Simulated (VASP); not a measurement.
# CdAu (P4mm) in VASP: notebook

The runs below take CdAu through single point, with PBEsol.

Everything below comes from runs of VASP 6.6.1. Logs are shortened: lines on timing, memory, paths and dates and some standing lists are left out, and cuts for length are marked.

## 1. The cell of the first run

The structure is tetragonal, space group P4mm (No. 99). Conventional cell: a = 3.340 Å, b = 3.340 Å, c = 3.340 Å, α = 90.00°, β = 90.00°, γ = 90.00°. Within 3.5 Å of Cd (site symmetry 4mm) lie 8 Au at 2.64 to 3.21 Å and 6 Cd at 3.34 Å. Au (site symmetry 4mm) has 8 Cd at 2.64 to 3.21 Å and 6 Au at 3.34 Å within 3.5 Å.

## 2. Single point, PBEsol (all Au atoms moved -0.500 Å, as atom 2 along Cartesian [0 1 0])

INCAR

```
PREC = Accurate ; ENCUT = 520
EDIFF = 1E-6 ; ISMEAR = 0
SIGMA = 0.15 ; LREAL = False
LASPH = True ; NELM = 60
ALGO = Fast ; ISIF = 2
LWAVE = False ; LCHARG = True
GGA = PS ; LELF = True
LVHAR = True ; NBANDS = 18
```

KPOINTS

```
regular mesh
0
Gamma
  14 14 14
```

POSCAR

```
CdAu
1.0
    3.3400000000      0.0000000000      0.0000000000
    0.0000000000      3.3400000000      0.0000000000
    0.0000000000      0.0000000000      3.3400000000
Cd Au
1 1
Direct
    0.5000000000      0.5000000000      0.5000000000
    0.0000000000     -0.1497005988      0.0000000000
```

Potentials or basis: VASP PAW PBE potentials, release 64 (Cd, Au).

Command:

```bash
> cat potpaw_PBE.64/Cd/POTCAR potpaw_PBE.64/Au/POTCAR > POTCAR
> mpirun -np 1 vasp_std > vasp.out
```

OUTCAR:

```text
PREC = Accurate
   ENCUT = 520
   EDIFF = 1E-6
   ISMEAR = 0
   LREAL = False
   LASPH = True
   NELM = 60
   ISIF = 2
   GGA = PS

 ion  position               nearest neighbor table
   1  0.500  0.500  0.500-   2 2.64   2 2.64   2 2.64   2 2.64   2 3.21   2 3.21   2 3.21   2 3.21

   2  0.000  0.850  0.000-   1 2.64   1 2.64   1 2.64   1 2.64   1 3.21   1 3.21   1 3.21   1 3.21

  LATTYP: Found a simple cubic cell.
 ALAT       =     3.3400000000

  Lattice vectors:

 A1 = (   3.3400000000,   0.0000000000,   0.0000000000)
 A2 = (   0.0000000000,   3.3400000000,   0.0000000000)
 A3 = (   0.0000000000,   0.0000000000,   3.3400000000)

Analysis of symmetry for initial positions (statically):
=====================================================================
 Subroutine PRICEL returns:
 Original cell was already a primitive cell.

 Routine SETGRP: Setting up the symmetry group for a
 simple cubic supercell.

 Subroutine GETGRP returns: Found  8 space group operations
 (whereof  8 operations were pure point group operations)
 out of a pool of 48 trial point group operations.

The static configuration has the point symmetry C_4v.

Analysis of symmetry for dynamics (positions and initial velocities):
=====================================================================
 Subroutine PRICEL returns:
 Original cell was already a primitive cell.

 Routine SETGRP: Setting up the symmetry group for a
 simple cubic supercell.

 Subroutine GETGRP returns: Found  8 space group operations
 (whereof  8 operations were pure point group operations)
 out of a pool of 48 trial point group operations.

The dynamic configuration has the point symmetry C_4v.

 Subroutine INISYM returns: Found  8 space group operations
 (whereof  8 operations are pure point group operations),
 and found     1 'primitive' translations

----------------------------------------------------------------------------------------

                                     Primitive cell

  volume of cell :      37.2597

  direct lattice vectors                    reciprocal lattice vectors
     3.340000000  0.000000000  0.000000000     0.299401198  0.000000000  0.000000000
     0.000000000  3.340000000  0.000000000     0.000000000  0.299401198  0.000000000
     0.000000000  0.000000000  3.340000000     0.000000000  0.000000000  0.299401198

  length of vectors
     3.340000000  3.340000000  3.340000000     0.299401198  0.299401198  0.299401198

  position of ions in fractional coordinates (direct lattice)
     0.500000000  0.500000000  0.500000000
     0.000000000  0.850299401  0.000000000

  ion indices of the primitive-cell ions
   primitive index   ion index
                 1           1
                 2           2

----------------------------------------------------------------------------------------

 KPOINTS: regular mesh

Automatic generation of k-mesh.
 Grid dimensions read from file:
 generate k-points for:   14   14   14

 Generating k-lattice:

  Cartesian coordinates                     Fractional coordinates (reciprocal lattice)
     0.021385800  0.000000000  0.000000000     0.071428571  0.000000000  0.000000000
     0.000000000  0.021385800  0.000000000     0.000000000  0.071428571  0.000000000
     0.000000000  0.000000000  0.021385800     0.000000000  0.000000000  0.071428571

  Length of vectors
     0.021385800  0.021385800  0.021385800

  Shift w.r.t. Gamma in fractional coordinates (k-lattice)
     0.000000000  0.000000000  0.000000000

 Subroutine IBZKPT returns following result:
 ===========================================

 Found    288 irreducible k-points:

 Following reciprocal coordinates:
            Coordinates               Weight
  0.000000  0.000000  0.000000      1.000000
  0.071429  0.000000  0.000000      4.000000
  0.000000  0.071429  0.000000      2.000000
  0.142857  0.000000  0.000000      4.000000
  0.000000  0.142857  0.000000      2.000000
  0.214286  0.000000  0.000000      4.000000
[... 16 lines left out ...]
  0.071429  0.000000  0.214286      8.000000
  0.285714  0.071429  0.000000      8.000000
 [... further k-points ...]
   k-points           NKPTS =    288   k-points in BZ     NKDIM =    288   number of bands    NBANDS=     18
   number of dos      NEDOS =    301   number of ions     NIONS =      2
   total plane-waves  NPLWV =  21952
   dimension x,y,z NGX =    28 NGY =   28 NGZ =   28
   dimension x,y,z NGXF=    56 NGYF=   56 NGZF=   56
   ions per type =               1   1
   NGX,Y,Z   is equivalent  to a cutoff of  13.94, 13.94, 13.94 a.u.
   NGXF,Y,Z  is equivalent  to a cutoff of  27.87, 27.87, 27.87 a.u.
 SYSTEM =  unknown system
   PREC   = accura    normal or accurate (medium, high low for compatibility)
   ISTART =      0    job   : 0-new  1-cont  2-samecut
   ICHARG =      2    charge: 1-file 2-atom 10-const
   ISPIN  =      1    spin polarized calculation?
   LNONCOLLINEAR =      F non collinear calculations
   LSORBIT =      F    spin-orbit coupling
   LASPH  =      T    aspherical Exc in radial PAW
   ENCUT  =  520.0 eV  38.22 Ry    6.18 a.u.   6.21  6.21  6.21*2*pi/ulx,y,z
   NELM   =     60;   NELMIN=  2; NELMDL= -5     # of ELM steps
   EDIFF  = 0.1E-05   stopping-criterion for ELM
   LREAL  =      F    real-space projection
   EDIFFG = 0.1E-04   stopping-criterion for IOM
   NSW    =      0    number of steps for IOM
   IBRION =     -1    ionic relax: 0-MD 1-quasi-New 2-CG
   NFREE  =      0    steps in history (QN), initial steepest desc. (CG)
   ISIF   =      2    stress and relaxation
   ISYM   =      2    0-nonsym 1-usesym 2-fastsym
   POTIM  = 0.5000    time-step for ionic-motion
   TEBEG  =    0.0;   TEEND  =   0.0 temperature during run
   PSTRESS=    0.0 pullay stress
   NELECT =      23.0000    total number of electrons
   NUPDOWN=      -1.0000    fix difference up-down
   EMIN   =  10.00;   EMAX   =-10.00  energy-range for DOS
   EFERMI =   0.00;   METHOD = LEGACY
   ISMEAR =     0;   SIGMA  =   0.15  broadening in eV -4-tet -1-fermi 0-gaus
   EFERMI_NEDOS =   21; number of points for ismear=-14 and -15
   IALGO  =     68    algorithm
   IMIX   =      4    mixing-type and parameters
     AMIX     =   0.40;   BMIX     =  1.00
     AMIX_MAG =   1.60;   BMIX_MAG =  1.00
  volume/ion in A,a.u.               =      18.63       125.72
  Fermi-wavevector in a.u.,A,eV,Ry     =   1.393919  2.634126 26.436271  1.943011
  Thomas-Fermi vector in A             =   2.517519
   LORBIT       =      0    0 simple, 1 ext, 2 COOP (PROOUT), +10 PAW based schemes
   GGA     = PS    functional components
   LHFCALC =     F    Hartree Fock is set to
   AEXX    =    0.0000 exact exchange contribution
   IVDW    =     0    specifies the selected vdW correction
   LEPSILON=     F    determine dielectric tensor
   LRPA    =     F    only Hartree local field effects (RPA)
 non-spin polarized calculation
 RMM-DIIS sequential band-by-band and
 Gauss-broadening in eV      SIGMA  =   0.15
  energy-cutoff  :      520.00
  volume of cell :       37.26
 maximum number of plane-waves:      1024
 NGX is ok and might be reduce to    28
   NGX = 13   NGY = 13   NGZ = 13

 number of electron      23.0000001 magnetization

 Free energy of the ion-electron system (eV)
  ---------------------------------------------------
  ext. energy  EPLUGINS =         0.00000000
  ---------------------------------------------------
  free energy    TOTEN  =        -5.01560614 eV

  energy without entropy =       -5.00979367  energy(sigma->0) =       -5.01269990

 E-fermi :   5.9838     XC(G=0): -12.1344

 val. band max:        5.9760385192   @ k =   0.2857   0.0714   0.3571
 cond. band min:       6.0074950028   @ k =   0.2857   0.0714   0.0714
 fundamental gap:      0.0314564836
 Fermi energy:         5.9838440017

 k-point     1 :       0.0000    0.0000    0.0000
  band No.  band energies     occupation
      1      -3.7472      2.00000
      2      -3.6471      2.00000
      3      -3.3321      2.00000
      4      -2.9887      2.00000
      5      -2.6703      2.00000
      6      -2.6703      2.00000
[... 10 lines left out ...]
     17      17.6947      0.00000
     18      22.8423      0.00000

 k-point     2 :       0.0714    0.0000    0.0000
  band No.  band energies     occupation
      1      -3.6711      2.00000
      2      -3.6167      2.00000
      3      -3.3242      2.00000
      4      -2.9945      2.00000
      5      -2.6795      2.00000
      6      -2.6719      2.00000
[... 10 lines left out ...]
     17      18.0229      0.00000
     18      22.6604      0.00000

 k-point     3 :       0.0000    0.0714    0.0000
  band No.  band energies     occupation
      1      -3.6906      2.00000
      2      -3.6366      2.00000
      3      -3.2869      2.00000
      4      -2.9832      2.00000
      5      -2.6785      2.00000
      6      -2.6785      2.00000
[... 10 lines left out ...]
     17      17.6549      0.00000
     18      22.9191      0.00000

 k-point     4 :       0.1429    0.0000    0.0000
  band No.  band energies     occupation
      1      -3.5619      2.00000
      2      -3.4348      2.00000
      3      -3.2857      2.00000
      4      -3.0094      2.00000
      5      -2.6993      2.00000
      6      -2.6779      2.00000
[... 375 lines left out ...]
      4      -2.8999      2.00000
      5      -2.7330      2.00000
      6      -2.6012      2.00000
[... 10 lines left out ...]
     17      19.9437      0.00000
     18      21.3618      0.00000

 k-point    23 :       0.0714    0.0000    0.2143
  band No.  band energies     occupation
      1      -3.4456      2.00000
      2      -3.2604      2.00000
      3      -3.1367      2.00000
      4      -2.9517      2.00000
      5      -2.7049      2.00000
      6      -2.6065      2.00000
[... 10 lines left out ...]
     17      20.2684      0.00000
     18      20.9936      0.00000

 k-point    24 :       0.2857    0.0714    0.0000
  band No.  band energies     occupation
      1      -3.4196      2.00000
      2      -3.1283      2.00000
      3      -3.0481      2.00000
      4      -3.0049      2.00000
      5      -2.7232      2.00000
      6      -2.1949      2.00000
[... 10 lines left out ...]
     17      19.8859      0.00000
     18      20.9382      0.00000

 [... further k-points ...]

------------------------ aborting loop because EDIFF is reached ----------------------------------------

  FORCE on cell =-STRESS in cart. coord.  units (eV):
  Direction    XX          YY          ZZ          XY          YZ          ZX
  --------------------------------------------------------------------------------------
  -------------------------------------------------------------------------------------
  Total        2.8444903      0.3770494      2.8444903      0.0000000      0.0000000      0.0000000
  in kB      122.3138500     16.2132244    122.3138500      0.0000000      0.0000000      0.0000000
  external PRESSURE =      86.9469748 kB  Pullay stress =       0.0000000 kB

 VOLUME and BASIS-vectors are now :
 -----------------------------------------------------------------------------
  energy-cutoff  :      520.00
  volume of cell :       37.26
      direct lattice vectors                 reciprocal lattice vectors
     3.340000000  0.000000000  0.000000000     0.299401198  0.000000000  0.000000000
     0.000000000  3.340000000  0.000000000     0.000000000  0.299401198  0.000000000
     0.000000000  0.000000000  3.340000000     0.000000000  0.000000000  0.299401198

 POSITION                                       TOTAL-FORCE (eV/Angst)
 -----------------------------------------------------------------------------------
      1.67000      1.67000      1.67000         0.000000     -1.780421     -0.000000
      0.00000      2.84000      0.00000         0.000000      1.780421      0.000000
 -----------------------------------------------------------------------------------
    total drift:                                0.000000      0.002024     -0.000000

  FREE ENERGIE OF THE ION-ELECTRON SYSTEM (eV)
  ---------------------------------------------------
  free  energy   TOTEN  =        -5.0156061375 eV

  energy  without entropy=       -5.0097936678  energy(sigma->0) =       -5.01269990
```

Run time: 1.7 min. Hardware: 1 thread of Oxide Virtual Turin-like, shared host; peak memory 0.28 GiB.

What came out:

```yaml
Free_energy: -5.0156 eV
Pressure: 8.7 GPa
Largest_force: 1.780 eV/Å
Band_gap_on_the_k_mesh: zero (an odd number of electrons rules out a gap without spin polarisation)
```

Forces on the atoms (eV/Å):
```
Cd   0.000 -1.780  0.000
Au   0.000  1.780  0.000
```

Caveat: the cell differs from its parent crystal (all Au atoms moved -0.500 Å, as atom 2 along Cartesian [0 1 0]); the stress differs along the axes, from 2 to 12 GPa; the PAW data sets were made with another functional, which shifts forces and pressure a little; spin-orbit coupling is left out, which moves the levels of the heavy elements.

(Part 1 of 3 ends here.)

The gap in the log of VASP goes by the Fermi energy; the results here count the filled bands.